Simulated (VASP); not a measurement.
# MoS₂: convergence, self-consistent run

MoS₂, sheet, 3 atoms in the cell. PBEsol; PAW potentials S, Mo_sv (PBE set). VASP 6.6.1. The cell is changed on purpose: last atom moved by 0.05 Å along z.

Wanted: energy within 2 meV/atom; forces within 0.01 eV/Å.

What the run is for: forces; Accuracy asked: standard.

POSCAR:
```
MoS2
1.0
    3.1599999999      0.0000000000      0.0000000000
    1.5800000000      2.7366402759      0.0000000000
    0.0000000000      0.0000000000     19.0811500000
S Mo
2 1
Direct
    0.0000000000      0.0000000000      0.4192619400
    0.0000000000      0.0000000000      0.5807380600
    0.6666666700      0.6666666700      0.5027815400
```

The series start from Plane-wave cutoff (eV): 340; k-point mesh: 8 × 8 × 1; Precision mode (PREC): Accurate; Electronic threshold (eV): 1e-6; Bands in all (NBANDS): 24; Aspherical gradient terms in the spheres (LASPH): yes; Electronic algorithm: ALGO=Normal; Delay and inner steps: defaults; Placing of the Fermi level (EFERMI): EFERMI=MIDGAP; Density mixing: defaults. Each series keeps the choices made before it, and each single choice may use up half of a tolerance.

## Plane-wave cutoff (eV)

| Plane-wave cutoff (eV) | Energy less reference (meV/atom) | Forces, largest deviation (eV/Å) | SCF iterations | Time (s) |
|---|---|---|---|---|
| 260 | 10.9 | 0.032 | 25 | 17 |
| 300 | 1.8 | 0.011 | 24 | 19 |
| 340 | 1.3 | 0.007 | 24 | 22 |
| 390 | 1.2 | 0.004 | 24 | 24 |
| 470 | 0.4 | 0.000 | 24 | 40 |
| 590 (reference) | 0.0 | 0.000 | 24 | 58 |

Chosen: 470, the loosest value from which every tighter one stays within half of the tolerance.

## k-point mesh

| k-point mesh | Energy less reference (meV/atom) | Forces, largest deviation (eV/Å) | SCF iterations | Time (s) |
|---|---|---|---|---|
| 3 × 3 × 1 | -13.6 | 0.186 | 24 | 16 |
| 4 × 4 × 1 | -20.4 | 0.041 | 24 | 19 |
| 5 × 5 × 1 | 0.7 | 0.003 | 24 | 26 |
| 7 × 7 × 1 | -0.1 | 0.001 | 24 | 37 |
| 8 × 8 × 1 | 0.1 | 0.000 | 24 | 40 |
| 10 × 10 × 1 | 0.0 | 0.000 | 24 | 58 |
| 13 × 13 × 1 | 0.0 | 0.000 | 24 | 76 |
| 16 × 16 × 1 (reference) | 0.0 | 0.000 | 24 | 105 |

Chosen: 5 × 5 × 1.

## Precision mode (PREC)

| Precision mode (PREC) | Energy less reference (meV/atom) | Forces, largest deviation (eV/Å) | SCF iterations | Time (s) |
|---|---|---|---|---|
| SingleN | 0.1 | 0.010 | 24 | 10 |
| Normal | 0.0 | 0.001 | 25 | 13 |
| Accurate (reference) | 0.0 | 0.000 | 24 | 26 |

Chosen: Normal.

## Electronic threshold (eV)

| Electronic threshold (eV) | Energy less reference (meV/atom) | Forces, largest deviation (eV/Å) | SCF iterations | Time (s) |
|---|---|---|---|---|
| 0.001 | 0.1 | 0.008 | 11 | 6.3 |
| 0.0001 | 0.1 | 0.002 | 13 | 7.6 |
| 1e-5 | 0.0 | 0.000 | 19 | 10 |
| 1e-6 | 0.0 | 0.000 | 25 | 13 |
| 1e-7 | 0.0 | 0.000 | 26 | 14 |
| 1e-8 (reference) | 0.0 | 0.000 | 28 | 16 |

Chosen: 0.0001.

## Bands in all (NBANDS)

| Bands in all (NBANDS) | Energy less reference (meV/atom) | Forces, largest deviation (eV/Å) | SCF iterations | Time (s) |
|---|---|---|---|---|
| 14 | 0.1 | 0.003 | 13 | 5.6 |
| 15 | 0.1 | 0.004 | 13 | 5.5 |
| 17 | 0.0 | 0.003 | 12 | 5.5 |
| 19 | 0.0 | 0.004 | 12 | 5.5 |
| 24 | 0.0 | 0.003 | 13 | 7.6 |
| 35 (reference) | 0.0 | 0.000 | 11 | 7.4 |

Chosen: 14.

## Aspherical gradient terms in the spheres (LASPH)

| Aspherical gradient terms in the spheres (LASPH) | Energy less reference (meV/atom) | Forces, largest deviation (eV/Å) | SCF iterations | Time (s) |
|---|---|---|---|---|
| yes | 0.0 | 0.000 | 13 | 5.6 |
| no | 1.8 | 0.002 | 13 | 4.2 |

Chosen: yes; no other choice that stays within half of the tolerance saves 30 % of the time.

## Electronic algorithm

| Electronic algorithm | Energy less reference (meV/atom) | Forces, largest deviation (eV/Å) | SCF iterations | Time (s) |
|---|---|---|---|---|
| ALGO=Normal | 0.0 | 0.000 | 13 | 5.6 |
| ALGO=Fast | 0.0 | 0.006 | 13 | 4.8 |
| ALGO=VeryFast | -0.1 | 0.002 | 22 | 6.7 |
| ALGO=All ISEARCH=1 | -0.1 | 0.023 | 22 | 9.8 |
| ALGO=All ISEARCH=0 | -0.1 | 0.023 | 22 | 9.7 |
| ALGO=Damped TIME=0.4 | -0.1 | 0.009 | 92 | 24 |
| ALGO=Damped TIME=0.1 | -0.1 | 0.002 | 43 | 12 |

Chosen: ALGO=Normal.

All of these runs have EDIFF = 0.0001, as chosen above.

## Delay and inner steps

| Delay and inner steps | Energy less reference (meV/atom) | Forces, largest deviation (eV/Å) | SCF iterations | Time (s) |
|---|---|---|---|---|
| defaults | 0.0 | 0.000 | 13 | 5.6 |
| NELMDL=-2 | -0.1 | 0.002 | 15 | 6.0 |
| NELMDL=-8 | 0.0 | 0.001 | 16 | 5.5 |
| NELMDL=-12 | 0.0 | 0.001 | 20 | 6.2 |
| NRMM=2 | 0.0 | 0.005 | 13 | 4.6 |
| NRMM=6 | 0.0 | 0.000 | 13 | 5.0 |
| WEIMIN=0.001 | 0.0 | 0.000 | 13 | 5.1 |

Chosen: defaults.

## Placing of the Fermi level (EFERMI)

| Placing of the Fermi level (EFERMI) | Energy less reference (meV/atom) | Forces, largest deviation (eV/Å) | SCF iterations | Time (s) |
|---|---|---|---|---|
| EFERMI=MIDGAP | 0.0 | 0.000 | 13 | 5.6 |
| EFERMI=LEGACY | 0.0 | 0.000 | 13 | 5.0 |

Chosen: EFERMI=MIDGAP.

## Density mixing

| Density mixing | Energy less reference (meV/atom) | Forces, largest deviation (eV/Å) | SCF iterations | Time (s) |
|---|---|---|---|---|
| defaults | 0.0 | 0.000 | 13 | 5.6 |
| AMIN=0.01 | -0.1 | 0.003 | 19 | 6.7 |
| AMIX=0.2 AMIN=0.01 | 0.2 | 0.004 | 16 | 5.8 |
| BMIX=3.0 AMIN=0.01 | 1.2 | 0.007 | 17 | 6.2 |
| AMIX=0.1 BMIX=0.0001 | -0.1 | 0.000 | 16 | 6.0 |
| AMIX=0.4 AMIN=0.6 IMIX=2 | -0.1 | 0.005 | 29 | 11 |
| MAXMIX=-10 | 0.0 | 0.000 | 13 | 6.2 |

Chosen: defaults.

All of these runs have EDIFF = 0.0001, as chosen above.

## All choices together

| Input | Energy less reference (meV/atom) | Forces, largest deviation (eV/Å) | Time (s) |
|---|---|---|---|
| the program's defaults (naive) | 14.7 | 0.035 | 1.7 |
| chosen settings | 1.2 | 0.004 | 5.6 |
| reference settings throughout | 0.0 | 0.000 | 253 |

The tolerance is met.

Values of the reference run: Forces: 0, 0, 0.5759, 0, 0, 1.118, 0, 0, -1.694 eV/Å.

## The input

INCAR:
```
ALGO = Normal
DIPOL = 0.5 0.5 0.501
EDIFF = 1E-4
EFERMI = MIDGAP
ENCUT = 470
GGA = PS
GGA_COMPAT = F
IDIPOL = 3
ISIF = 0
ISMEAR = 0
LASPH = T
LCHARG = F
LDIPOL = T
LREAL = F
LWAVE = F
NBANDS = 14
NELM = 120
PREC = Normal
SIGMA = 0.03
```

KPOINTS:
```
Automatic mesh
0
Gamma
  5 5 1
  0 0 0
```

Commands:
```
cat potpaw_PBE.64/S/POTCAR potpaw_PBE.64/Mo_sv/POTCAR > POTCAR
mpirun -np 1 vasp_std > vasp.out
```

The chosen input took VASP 6.6.1 5.6 s on 1 core (AMD EPYC 9R45 (Zen 5)), a shared host.

## An input that fails: mixing far too strong

VASP's message: ERROR FEXCP: supplied Exchange-correletion table is too small, maximal index : 6269.

Changes against the starting input:
```
- NELM = 120
+ NELM = 100
+ IMIX = 1
+ AMIX = 2.5
+ BMIX = 0.0001
```
